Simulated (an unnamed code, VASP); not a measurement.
# AgI in two plane-wave programs, part 2 of 2

Wanted: the spread between two codes on one cell, functional and k mesh. The cell is taken from a series of VASP runs on this material, whose earlier steps may have relaxed, scaled or displaced it; both programs get it as it stands.

VASP 6.6.1 and the unnamed code.

So far. Step 4 (Side by side): The walks stopped with 0.00 GPa left in the unnamed code and -0.01 GPa in VASP; each walk ends within a tolerance, so the volume difference is uncertain by about these residues over the bulk modulus, most in soft cells.

### Step 5. The unnamed code: zone-centre phonons, LDA

Level of this step: the unnamed code beside VASP: Kohn-Sham DFT, plane waves, LDA (unnamed code).

Second derivatives magnify differences that forces hide, and they need a tight electronic threshold.

The cell is taken from a series of VASP runs on this material, whose earlier steps may have relaxed, scaled or displaced it; both programs get it as it stands.

input.yaml

```yaml
crystal:
  lattice:
    - [0.0, 3.1749694043, 3.1749694043]
    - [3.1749694043, 0.0, 3.1749694043]
    - [3.1749694043, 3.1749694043, 0.0]
  atoms:
    - { symbol: I, position: [0.75, 0.75, 0.75] }
    - { symbol: Ag, position: [0.0, 0.0, 0.0] }
hamiltonian:
  xc: lda
  pseudopotentials: { kind: paw }
kpoints:
  mp_grid: { grid: [12, 12, 12] }
scf:
  occupations: { method: fixed }
phonons:
  method: dfpt
  qpoints: [[0, 0, 0]]
  dielectric: true
  rigid_motions: translations
```

Run with:

```console
dft run input.yaml --threads 4 --pin off --max-ram 9216MiB --backend cpu --events-out ev --progress --plain --runs-dir out
```

Numbers of over 12 decimals in the logs are rounded to 6 here.

Log:

```text
[...]
Crystal: 2 atoms, lattice volume = 64.010 Å³
Basis set: ecut = 420 eV, 1243 PW (Γ), exchange–correlation on 64×64×64 points (8 copies of the dense FFT grid, shifted against one another)
Bands: 22, of which v1, the nominal top of the filled ones, is band 18 counted from 1 (17 counted from 0)
Symmetry: 24 space group operations
k-points: 280 of 1728 (irreducible under 4 space group operations, time reversal used)
[...]
129.98      1             0.5527
  optical modes at Γ + LO–TO along q̂ = [0.0000, 0.0000, 1.0000]:
      ω (cm⁻¹)  modes    IR ((D/Å)²/amu)
        117.42      2             1.1054
        129.98      1             0.5527
--- Phonons (arbitrary-q DFPT): 1 explicit q-point ---
  q = [0, 0, 0] (of the zone-centre solve; hermiticity 3.62e-5, symmetrization 1.86e-12): -0.00 -0.00 0.00 117.42 117.42 117.42
  sum rule: each row above includes the acoustic sum rule's correction from the zone centre's row sums; it moved no ω² by more than (0.31 cm⁻¹)²
[key lines of the parts left out:]
SCF converged after 9 iterations
Free energy (F): -14814.309206 eV
Fermi energy:    7.522857 eV
```

Elapsed: 82 s, on 4 threads of Arm Neoverse V1, shared host; peak memory 1.6 GiB.

### Step 6. VASP: zone-centre phonons, LDA

The same cell, functional (in two slightly different forms) and mesh now go to VASP, with its own data sets and cutoff.

INCAR

```
SYSTEM = AgI
PREC = Accurate
ENCUT = 500
EDIFF = 1E-08
NELM = 100
ISMEAR = 0
SIGMA = 0.03
LREAL = .FALSE.
ALGO = Normal
GGA = CA
NBANDS = 15
LASPH = .TRUE.
LORBIT = 11
LWAVE = .FALSE.
LCHARG = .FALSE.
KPAR = 4
IBRION = 8
LEPSILON = .TRUE.
LPEAD = .TRUE.
ISIF = 2
```

POSCAR

```
AgI
1.0
    0.0000000000      3.1749694043      3.1749694043
    3.1749694043      0.0000000000      3.1749694043
    3.1749694043      3.1749694043      0.0000000000
I Ag
1 1
Direct
    0.7500000000      0.7500000000      0.7500000000
    0.0000000000      0.0000000000      0.0000000000
```

KPOINTS

```
Automatic mesh
0
Gamma
12 12 12
0 0 0
```

PAW data sets: I and Ag (LDA family, release 64).

Run with:

```console
mpirun -np 4 vasp_std
```

Log:

```text
[... set-up lines as in an earlier step ...]
 entering main loop
       N       E                     dE             d eps       ncg     rms          rms(c)
DAV:   1     0.896293299653E+02    0.89629E+02   -0.76365E+03  2192   0.984E+02
DAV:   2    -0.290397896292E+01   -0.92533E+02   -0.87141E+02  2580   0.202E+02
DAV:   3    -0.619737589831E+01   -0.32934E+01   -0.32845E+01  2650   0.401E+01
DAV:   4    -0.624711297087E+01   -0.49737E-01   -0.49735E-01  3329   0.469E+00
[...]
DAV:  12    -0.612369477729E+01    0.74676E-07   -0.33149E-07  2601   0.687E-03    0.102E-03
DAV:  13    -0.612369479510E+01   -0.17804E-07   -0.60497E-08  2727   0.185E-03    0.750E-04
DAV:  14    -0.612369479466E+01    0.43383E-09   -0.46420E-09  1913   0.608E-04
   1 F= -.61236948E+01 E0= -.61236948E+01  d E =-.847282E-23
 Linear response reoptimize wavefunctions to high precision
DAV:   1    -0.612369479478E+01   -0.11937E-09   -0.14297E-09  1822   0.265E-04
DAV:   2    -0.612369479482E+01   -0.35243E-10   -0.14699E-10  1262   0.857E-05
 Linear response to external field (no local field effect), progress :
[...]
force on displaced ion       1 direction 1 :  -2.961   0.000   0.000
 Born effective charge ion    1 direction 1 :  -1.170   0.000   0.000
 Linear response progress:
  Degree of freedom:   2/  2
       N       E                     dE             d eps       ncg     rms          rms(c)
RMM:   1    -0.307840113763E+00   -0.30784E+00   -0.22936E-01 13690   0.377E+00
RMM:   2    -0.304413385174E+00    0.34267E-02   -0.27857E-03 12624   0.390E-01    0.104E-01
RMM:   3    -0.304427934818E+00   -0.14550E-04   -0.42948E-05 13987   0.508E-02    0.617E-02
RMM:   4    -0.304503283932E+00   -0.75349E-04   -0.34678E-05 14366   0.376E-02    0.570E-03
RMM:   5    -0.304510407640E+00   -0.71237E-05   -0.11566E-06 14288   0.732E-03    0.295E-03
RMM:   6    -0.304512070405E+00   -0.16628E-05   -0.14477E-07 14421   0.231E-03    0.787E-04
RMM:   7    -0.304507055608E+00    0.50148E-05   -0.96455E-09 14832   0.465E-04    0.545E-05
RMM:   8    -0.304507687032E+00   -0.63142E-06   -0.32379E-10 14810   0.145E-04    0.366E-05
RMM:   9    -0.304507680472E+00    0.65600E-08   -0.32540E-10 15043   0.435E-05    0.577E-06
 first order change of Fermi-energy   0.11192E-01
 force on displaced ion       2 direction 1 :  -2.968  -0.000  -0.000
 Born effective charge ion    2 direction 1 :   1.170   0.000   0.000
 Born effective charges drift removed
 Linear response finished
```

Hardware: 4 MPI ranks of AMD EPYC 7R43 (Zen 3), shared host.

Parts of OUTCAR (step 6):

```text
  Total       -0.0106600     -0.0106600     -0.0106600      0.0000000     -0.0000000      0.0000000
  in kB       -0.2668210     -0.2668210     -0.2668210      0.0000000     -0.0000000      0.0000000
  external PRESSURE =      -0.2668210 kB  Pullay stress =       0.0000000 kB

 POSITION                                       TOTAL-FORCE (eV/Angst)
 -----------------------------------------------------------------------------------
      4.76245      4.76245      4.76245        -0.000000      0.000000      0.000000
      0.00000      0.00000      0.00000         0.000000     -0.000000     -0.000000
 -----------------------------------------------------------------------------------
    total drift:                               -0.000000     -0.000000      0.000000

 MACROSCOPIC STATIC DIELECTRIC TENSOR (including local field effects in DFT)
 ------------------------------------------------------
           5.824567    -0.000000    -0.000000
          -0.000000     5.824567     0.000000
          -0.000000     0.000000     5.824567
 ------------------------------------------------------

 MACROSCOPIC STATIC DIELECTRIC TENSOR IONIC CONTRIBUTION
 ------------------------------------------------------
           1.303795    -0.000000     0.000000
          -0.000000     1.303795     0.000000
           0.000000     0.000000     1.303795
 ------------------------------------------------------

[... 1 part as in an earlier step ...]

[... 1 further part left out ...]
```

### Step 7. Comparison

Compared:

| quantity | unnamed code | VASP | difference |
| --- | --- | --- | --- |
| ε∞ xx | 5.93 | 5.82 | +1.77 % |
| ε∞ yy | 5.93 | 5.82 | +1.77 % |
| ε∞ zz | 5.93 | 5.82 | +1.77 % |
| Born charge of I1 (mean of the diagonal) (e) | -1.18 | -1.17 | -0.01 |
| Born charge of Ag2 (mean of the diagonal) (e) | 1.18 | 1.17 | +0.01 |
| optical mode 1 to 3 (cm⁻¹) | 117.4 | 117.6 | -0.14 % |

Modes are paired by rising frequency and degeneracy, not by their patterns, so a pair may still set unlike modes beside each other.

### Step 8. Results

| Quantity | Value |
| --- | --- |
| difference in volume (relaxation of cell and atoms, LDA) | -0.061 % |
| r.m.s. difference of the optical zone-centre modes, each program's sorted by frequency (zone-centre phonons, LDA) | 0.17 cm⁻¹ |
| difference in ε∞ xx (zone-centre phonons, LDA) | +1.8 % |

In words: The difference in volume is -0.061 % (relaxation of cell and atoms, LDA), within the 1.2 % picked in this series as the mark of a large difference, as far as the stopping tolerances let one tell. Among the rows given in per cent, the largest difference of the zone-centre phonons, LDA pair is in ε∞ xx, +1.8 %; the dielectric tensor converges slowly with the mesh, which the unnamed code refines and VASP takes as typed. Such differences can come from data sets, numerical settings and the points named under the comparisons, not from the functional's error against experiment.

[Lines on the potential files, build, host, timing and source positions are cut from VASP's logs without a mark.]

[Logs are printed without paths, hosts, clocks, repeated set-up lines and the standing remarks that a program may print on its own settings, such as how far it seeks lower states.]

[Hosts, paths, dates, database ids (printed as entryN), source tags and the programs' standing remarks are cut or masked in the printed files.]
